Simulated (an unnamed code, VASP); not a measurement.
# Cross-check of Si2Ni between VASP and the unnamed code, part 2 of 2

Wanted: the spread between two codes on one cell, functional and k mesh.

VASP 6.6.1 and the unnamed code.

So far: Set-up; VASP: single point, PBEsol.

## 3. The unnamed code: single point, PBEsol

Level of this step: the unnamed code beside VASP: Kohn-Sham DFT, plane waves, PBEsol (unnamed code).

The unnamed code runs on its default PAW (the set named soft_2) files.

The same cell, functional, mesh and smearing now go to the unnamed code, which takes its cutoff from its data sets.

Contents of input.yaml:

```yaml
crystal:
  lattice:
    - [0.0, 2.703, 2.703]
    - [2.703, 0.0, 2.703]
    - [5.406, 5.406, 0.0]
  atoms:
    - { symbol: Ni, position: [0.0, 0.0, 0.0], spin: 1.0 }
    - { symbol: Ni, position: [0.0, 0.0, 0.5], spin: -1.0 }
    - { symbol: Si, position: [0.75, 0.75, 0.375] }
    - { symbol: Si, position: [0.75, 0.75, 0.875] }
    - { symbol: Si, position: [0.25, 0.25, 0.125] }
    - { symbol: Si, position: [0.25, 0.25, 0.625] }
hamiltonian:
  xc: pbesol
  pseudopotentials: { kind: paw }
magnetization:
  spin_polarized: true
kpoints:
  mp_grid: { grid: [8, 8, 8] }
scf:
  occupations: { method: gaussian, width: 0.05 }
  n_extra_bands: 8
output:
  forces: true
  stress: true
  eigenvalues: true
```

Run with:

```sh
$ dft run input.yaml --threads 4 --pin off --max-ram 9216MiB --backend cpu --events-out ev --progress --plain --runs-dir out
```

Numbers of over 12 decimals in the logs are rounded to 6 here.

The program printed:

```text
scf.n_extra_bands = 8 over 26 filled bands (N_el = 52.0): the run solves 34 bands
Engine: dft, aarch64-unknown-linux-gnu
Pseudopotentials: kind: paw
Pseudopotential: Ni, paw, valence charge 18, recommended cutoff 420 eV (normal), Ni.paw
Pseudopotential: Si, paw, valence charge 4, recommended cutoff 420 eV (normal), Si.paw
Functional definition: PBEsol
  exchange = pbesol_x
  correlation = pbesol_c
Crystal: 6 atoms, lattice volume = 78.995 Å³
Basis set: ecut = 420 eV, 1527 PW (Γ), exchange–correlation on 54×54×108 points (8 copies of the dense FFT grid, shifted against one another)
Bands: 34, of which v1, the nominal top of the filled ones, is band 26 counted from 1 (25 counted from 0)
Symmetry: 12 space group operations
Space group: R-3m (ITA 166), of the structure as read, at distance tolerance 4.3e-5 Å
Magnetic group: BNS 166.102 (UNI 1332), of the structure as read, at distance tolerance 4.3e-5 Å
k-points: 65 of 512
Non-local potential: Ni, projectors of the file, l = 0: 3, l = 1: 2, l = 2: 3, l = 3: 1
Non-local potential: Si, projectors of the file, l = 0: 2, l = 1: 2, l = 2: 2
PAW form: soft (Blöchl's): semilocal exchange-correlation on the pseudo side does not see the compensation charge
PAW frozen core: Ni, regenerated for the run's functional, and the local potential with it (the file was generated under x = pbe(κ = 0.804, μ = 0.219515), c = pbe(β = 0.066725))
PAW frozen core: Si, regenerated for the run's functional, and the local potential with it (the file was generated under x = pbe(κ = 0.804, μ = 0.219515), c = pbe(β = 0.066725))
PAW one-centre angular grid: Ni, 590 points (default); XC on 64 Gauss nodes
PAW one-centre angular grid: Si, 110 points (default); XC on 64 Gauss nodes
Initial density: superposition of atomic densities (chi_scale 0.1, normalization cell)
Starting moments: Σ|m| = 2 μB on 2 of 6 sites
Starting magnetic order: antiferromagnet; a translation exchanges its spin sublattices: spin-degenerate at every k-point
Initial wavefunctions: pseudopotential atomic-orbital guess
Functional: x = pbesol(κ = 0.804, μ = 0.123457), c = pbesol(β = 0.046)
SCF iter   1: F=—  HF=-14097.032659 eV  |F-HF|=—  |Δ(HF+E_count)|=         —  Δρ=7.85e-2 (↑7.85e-2 ↓7.85e-2)  dr2=3.16e0  dr2_m=3.25e0  M=0.000 μB ∫|m|=0.264 μB  β_m=0.30  ethr=3.10e-3  ⟨swp⟩=6.1  Hψ=9563  notcnv=0  defer=2
Mixer restart at iter 1: flushing history
preconditioner: auto → Kerker (q_TF=auto, 2.545 Å⁻¹)  [metal: Δε(μ)=0.015 eV  Ē_g=8.062 eV  σ=0.050 eV  W_gap=0.17  n_scr=28 (ndim 8)  ℏωp=25.1 eV  f_vac=0.000  D(μ)=1.95/eV (n_scr^D=16)]
spin=Collinear: Kerker preconditioning applied to the charge; magnetization (m = ρ↑ − ρ↓) channel mixes plain (no charge-response kernel on spin).
SCF iter   2: F=—  HF=-14095.833149 eV  |F-HF|=—  |Δ(HF+E_count)|=    1.20e0  Δρ=5.54e-2 (↑5.54e-2 ↓5.54e-2)  dr2=2.46e0  dr2_m=1.77e0  M=0.000 μB ∫|m|=0.185 μB  β_m=0.44  ethr=3.10e-3  ⟨swp⟩=2.0  Hψ=3895  notcnv=0  defer=181
SCF iter   3: F=—  HF=-14097.840513 eV  |F-HF|=—  |Δ(HF+E_count)|=    2.01e0  Δρ=3.30e-2 (↑3.30e-2 ↓3.30e-2)  dr2=9.58e-1  dr2_m=6.46e-1  M=0.000 μB ∫|m|=0.123 μB  β_m=0.71  ethr=3.10e-3  ⟨swp⟩=2.3  Hψ=3407  notcnv=0  defer=182
SCF iter   4: F=—  HF=-14098.766005 eV  |F-HF|=—  |Δ(HF+E_count)|=   9.25e-1  Δρ=1.60e-2 (↑1.60e-2 ↓1.60e-2)  dr2=8.02e-1  dr2_m=1.03e-4  M=0.000 μB ∫|m|=0.010 μB  β_m=0.73  ethr=1.84e-3  ⟨swp⟩=2.3  Hψ=4238  notcnv=0  defer=167
SCF iter   5: F=—  HF=-14098.611468 eV  |F-HF|=—  |Δ(HF+E_count)|=   1.55e-1  Δρ=6.91e-3 (↑6.91e-3 ↓6.91e-3)  dr2=8.44e-2  dr2_m=7.11e-5  M=0.000 μB ∫|m|=0.002 μB  β_m=0.86  ethr=1.54e-3  ⟨swp⟩=2.3  Hψ=3259  notcnv=0  defer=164
SCF iter   6: F=—  HF=-14098.629569 eV  |F-HF|=—  |Δ(HF+E_count)|=   1.81e-2  Δρ=1.03e-3 (↑1.03e-3 ↓1.03e-3)  dr2=2.81e-3  dr2_m=5.94e-5  M=0.000 μB ∫|m|=0.002 μB  β_m=0.93  ethr=1.62e-4  ⟨swp⟩=2.0  Hψ=3648  notcnv=0  defer=166
SCF iter   7: F=—  HF=-14098.631580 eV  |F-HF|=—  |Δ(HF+E_count)|=   2.01e-3  Δρ=3.24e-4 (↑3.24e-4 ↓3.24e-4)  dr2=4.24e-4  dr2_m=1.28e-6  M=0.000 μB ∫|m|=0.001 μB  β_m=0.97  ethr=5.40e-6  ⟨swp⟩=2.1  Hψ=3206  notcnv=0  defer=166
SCF iter   8: F=—  HF=-14098.631651 eV  |F-HF|=—  |Δ(HF+E_count)|=   7.10e-5  Δρ=1.35e-4 (↑1.35e-4 ↓1.35e-4)  dr2=5.25e-5  dr2_m=7.08e-8  M=0.000 μB ∫|m|=0.000 μB  β_m=0.98  ethr=8.15e-7  ⟨swp⟩=2.0  Hψ=3374  notcnv=0  defer=166
SCF iter   9: F=—  HF=-14098.631674 eV  |F-HF|=—  |Δ(HF+E_count)|=   2.34e-5  Δρ=8.39e-5 (↑8.39e-5 ↓8.39e-5)  dr2=1.75e-5  dr2_m=1.06e-9  M=0.000 μB ∫|m|=0.000 μB  β_m=0.99  ethr=1.01e-7  ⟨swp⟩=2.3  Hψ=2758  notcnv=0  defer=166
SCF iter  10: F=—  HF=-14098.631675 eV  |F-HF|=—  |Δ(HF+E_count)|=   7.29e-8  Δρ=2.62e-6 (↑2.62e-6 ↓2.62e-6)  dr2=1.15e-8  dr2_m=7.60e-11  M=0.000 μB ∫|m|=0.000 μB  β_m=0.97  ethr=3.36e-8  ⟨swp⟩=2.0  Hψ=2816  notcnv=0  defer=166
SCF iter  11: F=—  HF=-14098.631675 eV  |F-HF|=—  |Δ(HF+E_count)|=   3.09e-8  Δρ=2.66e-6 (↑2.66e-6 ↓2.66e-6)  dr2=1.76e-8  dr2_m=1.43e-12  M=0.000 μB ∫|m|=0.000 μB  β_m=0.97  ethr=2.20e-11  ⟨swp⟩=2.8  Hψ=4112  notcnv=0  defer=166
SCF iter  12: F=-14098.631675 eV  HF=-14098.631675 eV  |F-HF|=1.69e-9  |Δ(HF+E_count)|=  5.89e-10  Δρ=8.79e-7 (↑8.79e-7 ↓8.79e-7)  dr2=1.78e-9  dr2_m=1.16e-13  M=0.000 μB ∫|m|=0.000 μB  ethr=2.20e-11  ⟨swp⟩=8.2  Hψ=9329  notcnv=0
SCF 1 converged in 12 iterations: F = -14098.631675 eV  dr2 = 1.78e-9
  greatest PAW one-centre occupation: 1.000 electrons in one spin orbital (limit 2), on the Ni atom at site 1 (counted from 0), in its partial waves of l = 1
WARN: the starting moments were not kept: the SCF closed with an absolute magnetisation of 2.8e-7 μB, where they sum to 2 μB in size (2 sites). That is at most 0.1 of that sum. Measured as dr2_m measures the in/out step, that magnetisation stands 3.6e-14 eV from none, at or under the dr2_threshold of 1.0e-7 eV: it is no larger than a step whose dr2_m would equal this threshold. The system may hold no moment; this SCF [...]
SCF converged after 12 iterations
Magnetization: 0.0000 μB (26.0000 up, 26.0000 down)
Absolute magnetization: 0.0000 μB (∫|ρ↑−ρ↓|, with the PAW one-centre terms)
Spin contamination: 0.0000 ħ² per cell (⟨S²⟩ above its minimum at these occupations)
Per-site moments (μB) at R_I (Å): [(6.893055118498548e-8, 0.965607), (-6.893055118498548e-8, 0.965607), (1.3123485062679553e-8, 0.965607), (-1.3123485062679553e-8, 0.965607), (-1.3123484972716055e-8, 0.965607), (1.3123484972716075e-8, 0.965607)]
Free energy (F): -14098.631675 eV
Harris-Foulkes:  -14098.631675 eV  (|F-HF|=1.69e-9)
Internal energy: -14098.629121 eV  (E = F + TS)
E sigma→0 (E₀):  -14098.630398 eV
Entropy (-TS):   -0.002553 eV (-0.426 meV/atom)
Fermi energy:    13.140172 eV
--- Per-component energies (eV) ---
  E_band       = -691.258767
  E_kinetic    = 741.910719
  E_local      = -9811.473737  (includes V_loc(G=0)·N_el)
  E_nonlocal   = 1361.034563
  E_hartree    = 4239.236002
  E_xc         = -396.548555
  E_vxc        = -417.887846  (∫ρ·V_xc dr)
  E_paw        = -5177.612174  (= ΣΔE_a)
  E_vpaw       = -1043.320887  (= ΣTr[D̂ρ^β])
  E_aug_tail   = 0.000949  (compensation charges beyond the density's cutoff)
  E_ewald      = -5055.697708
  E_core_change = 0.520820  (= ΣΔE_core)
  E_smearing   = -0.002553  (= −TS)
  E_closure    = -0.000000  (closes the sum)
  Σ components = -14098.631675   (vs F -14098.631675, Δ=0.00e0)
--- Forces (eV/Å), atoms counted from 1 ---
  atom   1  Ni     0.00000000     0.00000000     0.00000000
  atom   2  Ni     0.00000000     0.00000000    -0.00000000
  atom   3  Si    -0.01111068    -0.01111068     0.01111068
  atom   4  Si    -0.01111068    -0.01111068     0.01111068
  atom   5  Si     0.01111068     0.01111068    -0.01111068
  atom   6  Si     0.01111068     0.01111068    -0.01111068
  max |Σ_I F_I| component: 1.04e-17 eV/Å
--- Stress (GPa, compression-positive) ---
       -1.589465       0.027097      -0.027097
        0.027097      -1.589465      -0.027097
       -0.027097      -0.027097      -1.589465
  P = ⅓ Tr σ = -1.5895 GPa (-15.895 kbar)
--- Band table (eV; the first three rows and the last of 130) ---
  k-point 0 ↑: bands = [... 22 lower, 11.7234, 12.8945, 14.9053, 14.9053, 14.9055, 14.9137, 15.0003, 15.0003, ... 4 higher]
  k-point 1 ↑: bands = [... 22 lower, 11.8408, 12.8357, 14.1217, 14.5435, 14.5435, 14.8732, 15.0378, 15.0378, ... 4 higher]
  k-point 2 ↑: bands = [... 22 lower, 12.1482, 12.3115, 13.7737, 14.0379, 14.0379, 14.7482, 15.1538, 15.1538, ... 4 higher]
  k-point 64 ↓: bands = [... 22 lower, 10.1144, 10.1144, 10.9861, 10.9861, 14.6137, 14.6137, 15.6003, 15.6003, ... 4 higher]
```

It took 12 s on 4 threads of Arm Neoverse V1, shared host; peak memory 0.69 GiB; 46 s of CPU time.

The run ends at a pressure of -1.59 GPa, with forces up to 0.019 eV/Å.

## 4. Side by side

Known differences besides the PAW data sets themselves: the data sets hold 52 valence electrons in the unnamed code (default PAW (the set named soft_2) files) and 36 in VASP; the cutoff is 420 eV in the unnamed code and 400 eV in VASP; the unnamed code makes its cores anew for this functional, VASP keeps those of its PBE data sets. Total energies have different zeros and are not compared.

Compared:

```
      quantity  unnamed  VASP  difference
pressure (GPa)   -1.59  -1.54       -0.05
```

The unnamed code's pressure holds a Pulay correction of 0.05 GPa; VASP's holds none.

## 5. Outcome

| Property | Result |
| --- | --- |
| difference in pressure (single point, PBEsol) | -0.049 GPa |

The difference in pressure is -0.049 GPa (single point, PBEsol), within the 1 GPa picked in this series as the mark of a large difference. 1 further run on this material is not shown. How closely two codes agree says nothing of how well the functional describes the real material.

[Lines on the potential files, build, host, timing and source positions are cut from VASP's logs without a mark.]

[Logs are printed without paths, hosts, clocks, repeated set-up lines and the standing remarks that a program may print on its own settings, such as how far it seeks lower states.]

[Hosts, paths, dates, database ids (printed as entryN), source tags and the programs' standing remarks are cut or masked in the printed files.]
